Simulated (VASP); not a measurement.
# ZrBeB (P-6m2) in VASP: a series of runs

The runs below take ZrBeB through single point, with PBEsol.

All numbers are computed with VASP 6.6.1; they aren't measurements. Logs are shortened: lines on timing, memory, paths and dates and some standing lists are left out, and cuts for length are marked.

### 1 The cell of the first run

The structure is hexagonal, space group P-6m2 (No. 187). Conventional cell: a = 3.463 Å, b = 3.463 Å, c = 3.413 Å, α = 90.00°, β = 90.00°, γ = 120.00°. Within 3.5 Å of Zr (site symmetry -6m2) lie 6 Be at 2.63 Å and 6 B at 2.63 Å and 8 Zr at 3.41 to 3.46 Å. Within 2.7 Å of Be (site symmetry -6m2) lie 3 B at 2.00 Å and 6 Zr at 2.63 Å. Within 2.7 Å of B (site symmetry -6m2) lie 3 Be at 2.00 Å and 6 Zr at 2.63 Å.

### 2 Single point, PBEsol (biaxial strain in the a-b plane: +2.0 %, then relaxed in part)

Input file INCAR:

```
SYSTEM = ZrBeB
ALGO = Fast
EDIFF = 1E-7
ENCUT = 520
GGA = PS
ISIF = 2
ISMEAR = 0
LASPH = .True.
LCHARG = .True.
LELF = .True.
LREAL = .False.
LVHAR = .True.
LWAVE = .False.
NBANDS = 16
NELM = 60
PREC = Accurate
SIGMA = 0.1
```

Input file KPOINTS:

```
k-points
0
Gamma
  15 15 12
  0 0 0
```

Input file POSCAR:

```
ZrBeB
1.0
    3.4629393216      0.0000000000      0.0000000000
   -1.7314696608      2.9989934243      0.0000000000
    0.0000000000      0.0000000000      3.4125875296
Zr Be B
1 1 1
Direct
    0.0000000000      0.0000000000      0.0000000000
    0.3333333333      0.6666666667      0.5000000000
    0.6666666667      0.3333333333      0.5000000000
```

Potentials or basis: VASP PAW PBE potentials, release 64 (Zr_sv, Be, B).

The run is started by

```
> cat potpaw_PBE.64/Zr_sv/POTCAR potpaw_PBE.64/Be/POTCAR potpaw_PBE.64/B/POTCAR > POTCAR
> mpirun -np 1 vasp_std > vasp.out
```

OUTCAR:

```text
SYSTEM = ZrBeB
   EDIFF = 1E-7
   ENCUT = 520
   GGA = PS
   ISIF = 2
   ISMEAR = 0
   LASPH = .True.
   LREAL = .False.
   NELM = 60
   PREC = Accurate

 ion  position               nearest neighbor table
   1  0.000  0.000  0.000-   2 2.63   3 2.63   2 2.63   3 2.63   3 2.63   3 2.63   2 2.63   2 2.63
                             3 2.63   3 2.63   2 2.63   2 2.63
   2  0.333  0.667  0.500-   3 2.00   3 2.00   3 2.00   1 2.63   1 2.63   1 2.63   1 2.63   1 2.63
                             1 2.63
   3  0.667  0.333  0.500-   2 2.00   2 2.00   2 2.00   1 2.63   1 2.63   1 2.63   1 2.63   1 2.63
                             1 2.63

  LATTYP: Found a hexagonal cell.
 ALAT       =     3.4629393216
 C/A-ratio  =     0.9854598111

  Lattice vectors:

 A1 = (   3.4629393216,   0.0000000000,   0.0000000000)
 A2 = (  -1.7314696608,   2.9989934243,   0.0000000000)
 A3 = (   0.0000000000,   0.0000000000,   3.4125875296)

Analysis of symmetry for initial positions (statically):
=====================================================================
 Subroutine PRICEL returns:
 Original cell was already a primitive cell.

 Routine SETGRP: Setting up the symmetry group for a
 hexagonal supercell.

 Subroutine GETGRP returns: Found 12 space group operations
 (whereof 12 operations were pure point group operations)
 out of a pool of 24 trial point group operations.

The static configuration has the point symmetry D_3h.

Analysis of symmetry for dynamics (positions and initial velocities):
=====================================================================
 Subroutine PRICEL returns:
 Original cell was already a primitive cell.

 Routine SETGRP: Setting up the symmetry group for a
 hexagonal supercell.

 Subroutine GETGRP returns: Found 12 space group operations
 (whereof 12 operations were pure point group operations)
 out of a pool of 24 trial point group operations.

The dynamic configuration has the point symmetry D_3h.

 Subroutine INISYM returns: Found 12 space group operations
 (whereof 12 operations are pure point group operations),
 and found     1 'primitive' translations

----------------------------------------------------------------------------------------

                                     Primitive cell

  volume of cell :      35.4409

  direct lattice vectors                    reciprocal lattice vectors
     3.462939322  0.000000000  0.000000000     0.288772025  0.166722606  0.000000000
    -1.731469661  2.998993424  0.000000000     0.000000000  0.333445213  0.000000000
     0.000000000  0.000000000  3.412587530     0.000000000  0.000000000  0.293032777

  length of vectors
     3.462939322  3.462939322  3.412587530     0.333445213  0.333445213  0.293032777

  position of ions in fractional coordinates (direct lattice)
     0.000000000  0.000000000  0.000000000
     0.333333333  0.666666667  0.500000000
     0.666666667  0.333333333  0.500000000

  ion indices of the primitive-cell ions
   primitive index   ion index
                 1           1
                 2           2
                 3           3

----------------------------------------------------------------------------------------

 KPOINTS: k-points

Automatic generation of k-mesh.
 Grid dimensions read from file:
 generate k-points for:   15   15   12

 Generating k-lattice:

  Cartesian coordinates                     Fractional coordinates (reciprocal lattice)
     0.019251468  0.011114840  0.000000000     0.066666667  0.000000000  0.000000000
     0.000000000  0.022229681  0.000000000     0.000000000  0.066666667  0.000000000
     0.000000000  0.000000000  0.024419398     0.000000000  0.000000000  0.083333333

  Length of vectors
     0.022229681  0.022229681  0.024419398

  Shift w.r.t. Gamma in fractional coordinates (k-lattice)
     0.000000000  0.000000000  0.000000000

 Subroutine IBZKPT returns following result:
 ===========================================

 Found    189 irreducible k-points:

 Following reciprocal coordinates:
            Coordinates               Weight
  0.000000  0.000000  0.000000      1.000000
  0.066667  0.000000  0.000000      6.000000
  0.133333  0.000000  0.000000      6.000000
  0.200000  0.000000  0.000000      6.000000
  0.266667  0.000000  0.000000      6.000000
  0.333333  0.000000  0.000000      6.000000
[... 16 lines left out ...]
  0.333333  0.200000  0.000000     12.000000
  0.400000  0.200000  0.000000      6.000000
 [... further k-points ...]
   k-points           NKPTS =    189   k-points in BZ     NKDIM =    189   number of bands    NBANDS=     16
   number of dos      NEDOS =    301   number of ions     NIONS =      3
   total plane-waves  NPLWV =  21952
   dimension x,y,z NGX =    28 NGY =   28 NGZ =   28
   dimension x,y,z NGXF=    56 NGYF=   56 NGZF=   56
   ions per type =               1   1   1
   NGX,Y,Z   is equivalent  to a cutoff of  13.44, 13.44, 13.64 a.u.
   NGXF,Y,Z  is equivalent  to a cutoff of  26.88, 26.88, 27.28 a.u.
 SYSTEM =  ZrBeB
   PREC   = accura    normal or accurate (medium, high low for compatibility)
   ISTART =      0    job   : 0-new  1-cont  2-samecut
   ICHARG =      2    charge: 1-file 2-atom 10-const
   ISPIN  =      1    spin polarized calculation?
   LNONCOLLINEAR =      F non collinear calculations
   LSORBIT =      F    spin-orbit coupling
   LASPH  =      T    aspherical Exc in radial PAW
   ENCUT  =  520.0 eV  38.22 Ry    6.18 a.u.   6.44  6.44  6.35*2*pi/ulx,y,z
   NELM   =     60;   NELMIN=  2; NELMDL= -5     # of ELM steps
   EDIFF  = 0.1E-06   stopping-criterion for ELM
   LREAL  =      F    real-space projection
   EDIFFG = 0.1E-05   stopping-criterion for IOM
   NSW    =      0    number of steps for IOM
   IBRION =     -1    ionic relax: 0-MD 1-quasi-New 2-CG
   NFREE  =      0    steps in history (QN), initial steepest desc. (CG)
   ISIF   =      2    stress and relaxation
   ISYM   =      2    0-nonsym 1-usesym 2-fastsym
   POTIM  = 0.5000    time-step for ionic-motion
   TEBEG  =    0.0;   TEEND  =   0.0 temperature during run
   PSTRESS=    0.0 pullay stress
   NELECT =      17.0000    total number of electrons
   NUPDOWN=      -1.0000    fix difference up-down
   EMIN   =  10.00;   EMAX   =-10.00  energy-range for DOS
   EFERMI =   0.00;   METHOD = LEGACY
   ISMEAR =     0;   SIGMA  =   0.10  broadening in eV -4-tet -1-fermi 0-gaus
   EFERMI_NEDOS =   21; number of points for ismear=-14 and -15
   IALGO  =     68    algorithm
   IMIX   =      4    mixing-type and parameters
     AMIX     =   0.40;   BMIX     =  1.00
     AMIX_MAG =   1.60;   BMIX_MAG =  1.00
  volume/ion in A,a.u.               =      11.81        79.72
  Fermi-wavevector in a.u.,A,eV,Ry     =   1.281513  2.421709 22.344522  1.642276
  Thomas-Fermi vector in A             =   2.413879
   LORBIT       =      0    0 simple, 1 ext, 2 COOP (PROOUT), +10 PAW based schemes
   GGA     = PS    functional components
   LHFCALC =     F    Hartree Fock is set to
   AEXX    =    0.0000 exact exchange contribution
   IVDW    =     0    specifies the selected vdW correction
   LEPSILON=     F    determine dielectric tensor
   LRPA    =     F    only Hartree local field effects (RPA)
 non-spin polarized calculation
 RMM-DIIS sequential band-by-band and
 Gauss-broadening in eV      SIGMA  =   0.10
  energy-cutoff  :      520.00
  volume of cell :       35.44
 maximum number of plane-waves:       972
 NGX is ok and might be reduce to    28
   NGX = 13   NGY = 13   NGZ = 13

 number of electron      17.0000000 magnetization

 Free energy of the ion-electron system (eV)
  ---------------------------------------------------
  ext. energy  EPLUGINS =         0.00000000
  ---------------------------------------------------
  free energy    TOTEN  =       -21.92645385 eV

  energy without entropy =      -21.92028332  energy(sigma->0) =      -21.92336859

 E-fermi :   7.7238     XC(G=0): -11.6377

 val. band max:        7.7228147865   @ k =   0.2000   0.0667   0.5000
 cond. band min:       7.7238951121   @ k =   0.2667   0.1333   0.2500
 fundamental gap:      0.0010803255
 Fermi energy:         7.7238466868

 k-point     1 :       0.0000    0.0000    0.0000
  band No.  band energies     occupation
      1     -39.9642      2.00000
      2     -17.9680      2.00000
      3     -17.8645      2.00000
      4     -17.8645      2.00000
      5      -1.3520      2.00000
      6       6.7250      2.00000
[... 8 lines left out ...]
     15      15.1955      0.00000
     16      15.1955      0.00000

 k-point     2 :       0.0667    0.0000    0.0000
  band No.  band energies     occupation
      1     -39.9625      2.00000
      2     -17.9653      2.00000
      3     -17.8834      2.00000
      4     -17.8689      2.00000
      5      -1.2788      2.00000
      6       6.5487      2.00000
[... 8 lines left out ...]
     15      15.5727      0.00000
     16      15.6145      0.00000

 k-point     3 :       0.1333    0.0000    0.0000
  band No.  band energies     occupation
      1     -39.9578      2.00000
      2     -17.9575      2.00000
      3     -17.9362      2.00000
      4     -17.8811      2.00000
      5      -1.0645      2.00000
      6       6.0900      2.00000
[... 8 lines left out ...]
     15      16.2656      0.00000
     16      17.1695      0.00000

 k-point     4 :       0.2000    0.0000    0.0000
  band No.  band energies     occupation
      1     -39.9507      2.00000
      2     -18.0130      2.00000
      3     -17.9461      2.00000
      4     -17.8991      2.00000
      5      -0.7245      2.00000
      6       5.4816      2.00000
[... 8 lines left out ...]
     15      16.7523      0.00000
     16      17.0190      0.00000
[... 324 lines left out ...]
 k-point    22 :       0.2667    0.2000    0.0000
  band No.  band energies     occupation
      1     -39.9272      2.00000
      2     -18.2016      2.00000
      3     -18.0196      2.00000
      4     -17.9078      2.00000
      5       0.8728      2.00000
      6       3.9158      2.00000
[... 8 lines left out ...]
     15      17.2167      0.00000
     16      18.9968      0.00000

 k-point    23 :       0.3333    0.2000    0.0000
  band No.  band energies     occupation
      1     -39.9233      2.00000
      2     -18.2255      2.00000
      3     -18.0461      2.00000
      4     -17.9014      2.00000
      5       1.3486      2.00000
      6       3.4954      2.00000
[... 8 lines left out ...]
     15      17.9826      0.00000
     16      18.7200      0.00000

 k-point    24 :       0.4000    0.2000    0.0000
  band No.  band energies     occupation
      1     -39.9219      2.00000
      2     -18.2336      2.00000
      3     -18.0559      2.00000
      4     -17.8992      2.00000
      5       1.5783      2.00000
      6       3.2825      2.00000
[... 8 lines left out ...]
     15      18.3706      0.00000
     16      18.5282      0.00000

 [... further k-points ...]

------------------------ aborting loop because EDIFF is reached ----------------------------------------

  FORCE on cell =-STRESS in cart. coord.  units (eV):
  Direction    XX          YY          ZZ          XY          YZ          ZX
  --------------------------------------------------------------------------------------
  -------------------------------------------------------------------------------------
  Total       -1.6281922     -1.6281922      0.0483112      0.0000000      0.0000000      0.0000000
  in kB      -73.6058020    -73.6058020      2.1840078      0.0000000      0.0000000      0.0000000
  external PRESSURE =     -48.3425321 kB  Pullay stress =       0.0000000 kB

 VOLUME and BASIS-vectors are now :
 -----------------------------------------------------------------------------
  energy-cutoff  :      520.00
  volume of cell :       35.44
      direct lattice vectors                 reciprocal lattice vectors
     3.462939322  0.000000000  0.000000000     0.288772025  0.166722606  0.000000000
    -1.731469661  2.998993424  0.000000000     0.000000000  0.333445213  0.000000000
     0.000000000  0.000000000  3.412587530     0.000000000  0.000000000  0.293032777

 POSITION                                       TOTAL-FORCE (eV/Angst)
 -----------------------------------------------------------------------------------
      0.00000      0.00000      0.00000        -0.000000      0.000000      0.000000
     -0.00000      1.99933      1.70629         0.000000      0.000000      0.000000
      1.73147      0.99966      1.70629        -0.000000      0.000000      0.000000
 -----------------------------------------------------------------------------------
    total drift:                               -0.000000      0.000000      0.000000

  FREE ENERGIE OF THE ION-ELECTRON SYSTEM (eV)
  ---------------------------------------------------
  free  energy   TOTEN  =       -21.9264538496 eV

  energy  without entropy=      -21.9202833217  energy(sigma->0) =      -21.92336859
```

Wall time 2.6 min (1 thread of Intel Xeon Platinum 8259CL at 2.50GHz (Skylake/Cascade Lake), shared host); peak memory 0.25 GiB.

Results:

```yaml
Free_energy: -21.9265 eV
Pressure: -4.8 GPa
Band_gap_on_the_k_mesh: zero (an odd number of electrons rules out a gap without spin polarisation)
```

Caveat: the cell differs from its parent crystal (biaxial strain in the a-b plane: +2.0 %, then relaxed in part); the stress differs along the axes, from -7 to 0 GPa; the PAW data sets were made with another functional, which shifts forces and pressure a little.

### 3 Single point, PBEsol (biaxial strain in the a-b plane: +2.0 %)

Input file INCAR:

```
ALGO = Normal ; EDIFF = 1E-7
ENCUT = 520 ; GGA = PS
ISIF = 2 ; ISMEAR = 0
LASPH = True ; LCHARG = False
LREAL = False ; LWAVE = False
NBANDS = 16 ; NELM = 100
PREC = Accurate ; SIGMA = 0.1
```

Input file KPOINTS:

```
k-points
0
Gamma
  15 15 12
```

Changes to POSCAR since step 2:

```diff
@@ -4,3 +4,3 @@
    -1.7314696608      2.9989934243      0.0000000000
-    0.0000000000      0.0000000000      3.4125875296
+    0.0000000000      0.0000000000      3.4095367794
 Zr Be B
```

Potentials or basis: VASP PAW PBE potentials, release 64 (Zr_sv, Be, B).

The run is started by

```
> cat potpaw_PBE.64/Zr_sv/POTCAR potpaw_PBE.64/Be/POTCAR potpaw_PBE.64/B/POTCAR > POTCAR
> mpirun -np 1 vasp_std > vasp.out
```

Run time: 94 s. Hardware: 1 thread of Intel Xeon Platinum 8259CL at 2.50GHz (Skylake/Cascade Lake), shared host; peak memory 0.25 GiB.

It converged, with:

| Item | Value |
| --- | --- |
| Free energy | -21.9264 eV |
| Pressure | -4.7 GPa |
| Band gap on the k mesh | zero (an odd number of electrons rules out a gap without spin polarisation) |

Stress tensor (GPa, compression positive):
```
-7.28  0.00  0.00
 0.00 -7.28  0.00
 0.00  0.00  0.49
```

Levels at points of the mesh, in eV from the Fermi level:
```tsv
k point	band 5	band 6	band 7	band 8	band 9	band 10	band 11	band 12
(0.00, 0.00, 0.00)	-9.08	-1.00	-1.00	-0.80	1.01	4.03	4.03	5.62
(0.00, 0.00, 0.50)	-6.66	-4.80	0.62	0.62	1.74	1.74	2.02	2.02
```

Caveat: the cell differs from its parent crystal (biaxial strain in the a-b plane: +2.0 %); the stress differs along the axes, from -7 to 0 GPa; the PAW data sets were made with another functional, which shifts forces and pressure a little.

### 4 Single point, PBEsol (biaxial strain in the a-b plane: +4.0 %, then relaxed in part)

Input file INCAR:

```
SYSTEM = ZrBeB
  PREC = Accurate
  ENCUT = 520
  EDIFF = 1E-6
  ISMEAR = 0
  SIGMA = 0.1
  LREAL = .False.
  LASPH = .True.
  NELM = 100
  ALGO = Normal
  ISIF = 2
  LWAVE = .False.
  LCHARG = .False.
  GGA = PS
  NBANDS = 16
```

Input file KPOINTS:

```
regular mesh
0
Gamma
  15 15 12
  0 0 0
```

Input file POSCAR:

```
ZrBeB
1.0
    3.5308400927      0.0000000000      0.0000000000
   -1.7654200463      3.0577972170      0.0000000000
    0.0000000000      0.0000000000      3.3656629125
Zr Be B
1 1 1
Direct
    0.0000000000      0.0000000000      0.0000000000
    0.3333333333      0.6666666667      0.5000000000
    0.6666666667      0.3333333333      0.5000000000
```

The run is started by

```
> cat potpaw_PBE.64/Zr_sv/POTCAR potpaw_PBE.64/Be/POTCAR potpaw_PBE.64/B/POTCAR > POTCAR
> mpirun -np 1 vasp_std > vasp.out
```

Wall time 85 s (1 thread of Intel Xeon Platinum 8259CL at 2.50GHz (Skylake/Cascade Lake), shared host); peak memory 0.25 GiB.

Results (log left out):

* Free energy: -21.8346 eV
* Pressure: -8.8 GPa
* Band gap on the k mesh: zero (an odd number of electrons rules out a gap without spin polarisation)

Stress tensor (GPa, compression positive):
```
-13.34   0.00   0.00
  0.00 -13.34   0.00
  0.00   0.00   0.19
```

Levels at points of the mesh, in eV from the Fermi level:
```tsv
k point	band 4	band 5	band 6	band 7	band 8	band 9	band 10	band 11	band 12	band 13
(0.00, 0.00, 0.00)	-25.71	-9.01	-1.17	-1.17	-0.74	1.27	3.95	3.95	5.26	5.47
(0.00, 0.00, 0.50)	-25.67	-6.55	-4.73	0.41	0.41	1.68	1.68	1.85	1.85	4.83
```

Caveat: the cell differs from its parent crystal (biaxial strain in the a-b plane: +4.0 %, then relaxed in part); the stress differs along the axes, from -13 to 0 GPa; the PAW data sets were made with another functional, which shifts forces and pressure a little.

### 5 Single point, PBEsol (biaxial strain in the a-b plane: +4.0 %)

Input file INCAR:

```
ALGO = Normal ; EDIFF = 1E-6
ENCUT = 520 ; GGA = PS
ISIF = 2 ; ISMEAR = 0
LASPH = True ; LCHARG = True
LELF = True ; LREAL = False
LVHAR = True ; LWAVE = False
NBANDS = 16 ; NELM = 80
PREC = Accurate ; SIGMA = 0.1
```

Input file KPOINTS:

```
k-points
0
Gamma
  15 15 12
```

Input file POSCAR:

```
ZrBeB
1.0
    3.5308400927      0.0000000000      0.0000000000
   -1.7654200463      3.0577972169      0.0000000000
    0.0000000000      0.0000000000      3.3681254015
Zr Be B
1 1 1
Direct
    0.0000000000      0.0000000000      0.0000000000
    0.3333333333      0.6666666667      0.5000000000
    0.6666666667      0.3333333333      0.5000000000
```

The run is started by

```
> cat potpaw_PBE.64/Zr_sv/POTCAR potpaw_PBE.64/Be/POTCAR potpaw_PBE.64/B/POTCAR > POTCAR
> mpirun -np 1 vasp_std > vasp.out
```

Run time: 78 s. Hardware: 1 thread of Intel Xeon Platinum 8259CL at 2.50GHz (Skylake/Cascade Lake), shared host; peak memory 0.25 GiB.

Results (log left out):

| Quantity | Value |
| --- | --- |
| Free energy | -21.8346 eV |
| Pressure | -8.9 GPa |
| Band gap on the k mesh | zero (an odd number of electrons rules out a gap without spin polarisation) |

Stress tensor (GPa, compression positive):
```
-13.41   0.00   0.00
  0.00 -13.41   0.00
  0.00   0.00   0.01
```

Levels at points of the mesh, in eV from the Fermi level:
| k point | band 5 | band 6 | band 7 | band 8 | band 9 | band 10 | band 11 | band 12 |
| --- | --- | --- | --- | --- | --- | --- | --- | --- |
| (0.00, 0.00, 0.00) | -9.01 | -1.16 | -1.16 | -0.73 | 1.26 | 3.94 | 3.94 | 5.26 |
| (0.00, 0.00, 0.50) | -6.55 | -4.73 | 0.41 | 0.41 | 1.68 | 1.68 | 1.86 | 1.86 |

Caveat: the cell differs from its parent crystal (biaxial strain in the a-b plane: +4.0 %); the stress differs along the axes, from -13 to 0 GPa; the PAW data sets were made with another functional, which shifts forces and pressure a little.

### 6 Overview

```tsv
cell	gap on the mesh (eV)	pressure (GPa)
a = 3.463, b = 3.463, c = 3.413 Å, angles 90.0, 90.0, 120.0°, 3 atoms	none	-4.8
a = 3.463, b = 3.463, c = 3.410 Å, angles 90.0, 90.0, 120.0°, 3 atoms	none	-4.7
a = 3.531, b = 3.531, c = 3.366 Å, angles 90.0, 90.0, 120.0°, 3 atoms	none	-8.8
a = 3.531, b = 3.531, c = 3.368 Å, angles 90.0, 90.0, 120.0°, 3 atoms	none	-8.9
```

Alike in all rows: task single point; level PBEsol; potentials or basis VASP PAW PBE potentials, release 64 (Zr_sv, Be, B); no spin polarisation; k mesh 15 × 15 × 12; cutoff (eV) 520; smearing gaussian 0.1 eV.

Caveats: the PAW data sets were made with another functional, which shifts forces and pressure a little; the stress differs along the axes, from -7 to 0 GPa (at least some runs); the stress differs along the axes, from -13 to 0 GPa (at least some runs).

Absolute energies hang on the potentials; compare differences alone.
